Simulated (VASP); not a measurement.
# NbRu (Pm-3m) in VASP: notebook, part 2 of 2

VASP 6.6.1. The steps go on from the part before.

## (5) Single point, r2SCAN

This run uses another cell than the first one, of 16.79 Å³/atom, 1.095 times its volume.

POSCAR reads:

```
NbRu
1.0
    3.2258995418      0.0000000000      0.0000000000
    0.0000000000      3.2258995418      0.0000000000
    0.0000000000      0.0000000000      3.2258995418
Nb Ru
1 1
Direct
    0.0000000000      0.0000000000      0.0000000000
    0.5000000000      0.5000000000      0.5000000000
```

INCAR.step1 reads:

```
SYSTEM = NbRu
PREC = Accurate
ENCUT = 520
ISMEAR = -1
SIGMA = 0.1
LREAL = .False.
LASPH = .True.
NELM = 60
NBANDS = 20
GGA = PE
ALGO = Normal
EDIFF = 1E-4
LWAVE = .True.
LCHARG = .False.
```

INCAR.step2 reads:

```
SYSTEM = NbRu
PREC = Accurate
ENCUT = 520
EDIFF = 1E-6
ISMEAR = -1
SIGMA = 0.1
LREAL = .False.
LASPH = .True.
NELM = 60
ALGO = Normal
ISIF = 2
LWAVE = .False.
LCHARG = .False.
METAGGA = R2SCAN
LMIXTAU = .True.
NBANDS = 20
ISTART = 1
```

KPOINTS reads:

```
regular mesh
0
Gamma
  7 7 7
  0 0 0
```

Potentials or basis: VASP PAW PBE potentials, release 64 (Nb_sv, Ru_pv).

Command:

```bash
cat potpaw_PBE.64/Nb_sv/POTCAR potpaw_PBE.64/Ru_pv/POTCAR > POTCAR
cp INCAR.step1 INCAR
mpirun -np 1 vasp_std > vasp.out
cp INCAR.step2 INCAR
mpirun -np 1 vasp_std > vasp.out
```

OUTCAR:

```text
SYSTEM = NbRu
   PREC = Accurate
   ENCUT = 520
   EDIFF = 1E-6
   ISMEAR = -1
   LREAL = .False.
   LASPH = .True.
   NELM = 60
   ISIF = 2
   METAGGA = R2SCAN
   ISTART = 1

 ion  position               nearest neighbor table
   1  0.000  0.000  0.000-   2 2.79   2 2.79   2 2.79   2 2.79   2 2.79   2 2.79   2 2.79   2 2.79

   2  0.500  0.500  0.500-   1 2.79   1 2.79   1 2.79   1 2.79   1 2.79   1 2.79   1 2.79   1 2.79

  LATTYP: Found a simple cubic cell.
 ALAT       =     3.2258995418

  Lattice vectors:

 A1 = (   3.2258995418,   0.0000000000,   0.0000000000)
 A2 = (   0.0000000000,   3.2258995418,   0.0000000000)
 A3 = (   0.0000000000,   0.0000000000,   3.2258995418)

Analysis of symmetry for initial positions (statically):
=====================================================================
 Subroutine PRICEL returns:
 Original cell was already a primitive cell.

 Routine SETGRP: Setting up the symmetry group for a
 simple cubic supercell.

[... 155 lines left out ...]
  ext. energy  EPLUGINS =         0.00000000
  ---------------------------------------------------
  free energy    TOTEN  =       -50.67883978 eV

  energy without entropy =      -50.59082856  energy(sigma->0) =      -50.63483417

 E-fermi :  11.7105     XC(G=0): -14.0231

 val. band max:       11.6978120608   @ k =   0.4286   0.4286   0.4286
 cond. band min:      11.8040447932   @ k =   0.4286   0.4286   0.2857
 fundamental gap:      0.1062327324
 Fermi energy:        11.7105313858

 k-point     1 :       0.0000    0.0000    0.0000
  band No.  band energies     occupation
      1     -45.8657      2.00000
      2     -32.7405      2.00000
      3     -32.7405      2.00000
      4     -32.7405      2.00000
      5     -21.0032      2.00000
      6     -21.0032      2.00000
[... 449 lines left out ...]
     19      19.6882      0.00000
     20      20.1822      0.00000

------------------------ aborting loop because EDIFF is reached ----------------------------------------

  FORCE on cell =-STRESS in cart. coord.  units (eV):
  Direction    XX          YY          ZZ          XY          YZ          ZX
  --------------------------------------------------------------------------------------
  -------------------------------------------------------------------------------------
  Total       -2.8156494     -2.8156494     -2.8156494      0.0000000     -0.0000000      0.0000000
  in kB     -134.3806210   -134.3806210   -134.3806210      0.0000000     -0.0000000      0.0000000
  external PRESSURE =    -134.3806210 kB  Pullay stress =       0.0000000 kB

 VOLUME and BASIS-vectors are now :
 -----------------------------------------------------------------------------
  energy-cutoff  :      520.00
  volume of cell :       33.57
      direct lattice vectors                 reciprocal lattice vectors
     3.225899542  0.000000000  0.000000000     0.309991054  0.000000000  0.000000000
     0.000000000  3.225899542  0.000000000     0.000000000  0.309991054  0.000000000
     0.000000000  0.000000000  3.225899542     0.000000000  0.000000000  0.309991054

 POSITION                                       TOTAL-FORCE (eV/Angst)
 -----------------------------------------------------------------------------------
      0.00000      0.00000      0.00000         0.000000      0.000000      0.000000
      1.61295      1.61295      1.61295         0.000000      0.000000      0.000000
 -----------------------------------------------------------------------------------
    total drift:                                0.000000      0.000000     -0.000000

  FREE ENERGIE OF THE ION-ELECTRON SYSTEM (eV)
  ---------------------------------------------------
  free  energy   TOTEN  =       -50.6788397841 eV

  energy  without entropy=      -50.5908285587  energy(sigma->0) =      -50.63483417
```

OUTCAR.step1:

```text
SYSTEM = NbRu
   PREC = Accurate
   ENCUT = 520
   ISMEAR = -1
   LREAL = .False.
   LASPH = .True.
[... 675 lines left out ...]
      0.00000      0.00000      0.00000         0.000000      0.000000      0.000000
      1.61295      1.61295      1.61295         0.000000      0.000000      0.000000
 -----------------------------------------------------------------------------------
    total drift:                                0.000000      0.000000     -0.000000

  FREE ENERGIE OF THE ION-ELECTRON SYSTEM (eV)
  ---------------------------------------------------
  free  energy   TOTEN  =       -19.8101259401 eV

  energy  without entropy=      -19.7173067493  energy(sigma->0) =      -19.76371634
```

Run time: 69 s. Hardware: 1 thread of Intel Xeon 8259CL, shared host; peak memory 0.15 GiB.

What came out:

```yaml
Free_energy: -50.6788 eV
Pressure: -13.4 GPa
```

Caveat: the PAW data sets were made with another functional, which shifts forces and pressure a little.

## (6) Single point, r2SCAN

This run uses another cell than the first one, of 17.27 Å³/atom, 1.126 times its volume.

POSCAR reads:

```
NbRu
1.0
    3.2566242437      0.0000000000      0.0000000000
    0.0000000000      3.2566242437      0.0000000000
    0.0000000000      0.0000000000      3.2566242437
Nb Ru
1 1
Direct
    0.0000000000      0.0000000000      0.0000000000
    0.5000000000      0.5000000000      0.5000000000
```

INCAR.step1 reads:

```
SYSTEM = NbRu
ALGO = Normal
EDIFF = 1E-4
ENCUT = 520
GGA = PE
ISMEAR = -1
LASPH = .True.
LCHARG = .False.
LREAL = .False.
LWAVE = .True.
NBANDS = 20
NELM = 100
PREC = Accurate
SIGMA = 0.1
```

INCAR.step2 reads:

```
SYSTEM = NbRu
ALGO = Normal
EDIFF = 1E-6
ENCUT = 520
ISIF = 2
ISMEAR = -1
ISTART = 1
LASPH = .True.
LCHARG = .False.
LMIXTAU = .True.
LREAL = .False.
LWAVE = .False.
METAGGA = R2SCAN
NBANDS = 20
NELM = 100
PREC = Accurate
SIGMA = 0.1
```

KPOINTS reads:

```
k-points
0
Gamma
  7 7 7
  0 0 0
```

Potentials or basis: VASP PAW PBE potentials, release 64 (Nb_sv, Ru_pv).

Command:

```bash
cat potpaw_PBE.64/Nb_sv/POTCAR potpaw_PBE.64/Ru_pv/POTCAR > POTCAR
cp INCAR.step1 INCAR
mpirun -np 1 vasp_std > vasp.out
cp INCAR.step2 INCAR
mpirun -np 1 vasp_std > vasp.out
```

It took 70 s on 1 thread of Intel Xeon 8259CL, shared host; peak memory 0.15 GiB.

The run converged. Its results:

```
Free energy : -50.5822 eV
Pressure    : -18.4 GPa
```

Levels at points of the mesh, in eV from the Fermi level:
| k point | band 9 | band 10 | band 11 | band 12 | band 13 | band 14 | band 15 | band 16 | band 17 | band 18 |
| --- | --- | --- | --- | --- | --- | --- | --- | --- | --- | --- |
| (0.00, 0.00, 0.00) | -5.37 | -5.37 | -2.23 | -2.23 | -2.23 | 0.87 | 0.87 | 3.15 | 3.15 | 3.15 |

Caveat: the PAW data sets were made with another functional, which shifts forces and pressure a little.

## (7) Summary

```csv
cell,gap on the mesh (eV),pressure (GPa)
"a = 3.130 Å, 2 atoms",none,7.6
"a = 3.163 Å, 2 atoms",none,-0.6
"a = 3.195 Å, 2 atoms",none,-7.6
"a = 3.226 Å, 2 atoms",none,-13.4
"a = 3.257 Å, 2 atoms",none,-18.4
```

Alike in all rows: task single point; level r2SCAN; potentials or basis VASP PAW PBE potentials, release 64 (Nb_sv, Ru_pv); no spin polarisation; k mesh 7 × 7 × 7; cutoff (eV) 520; smearing fermi-dirac 0.1 eV.

Caveats: the PAW data sets were made with another functional, which shifts forces and pressure a little.

Absolute energies hang on the potentials; compare differences alone.
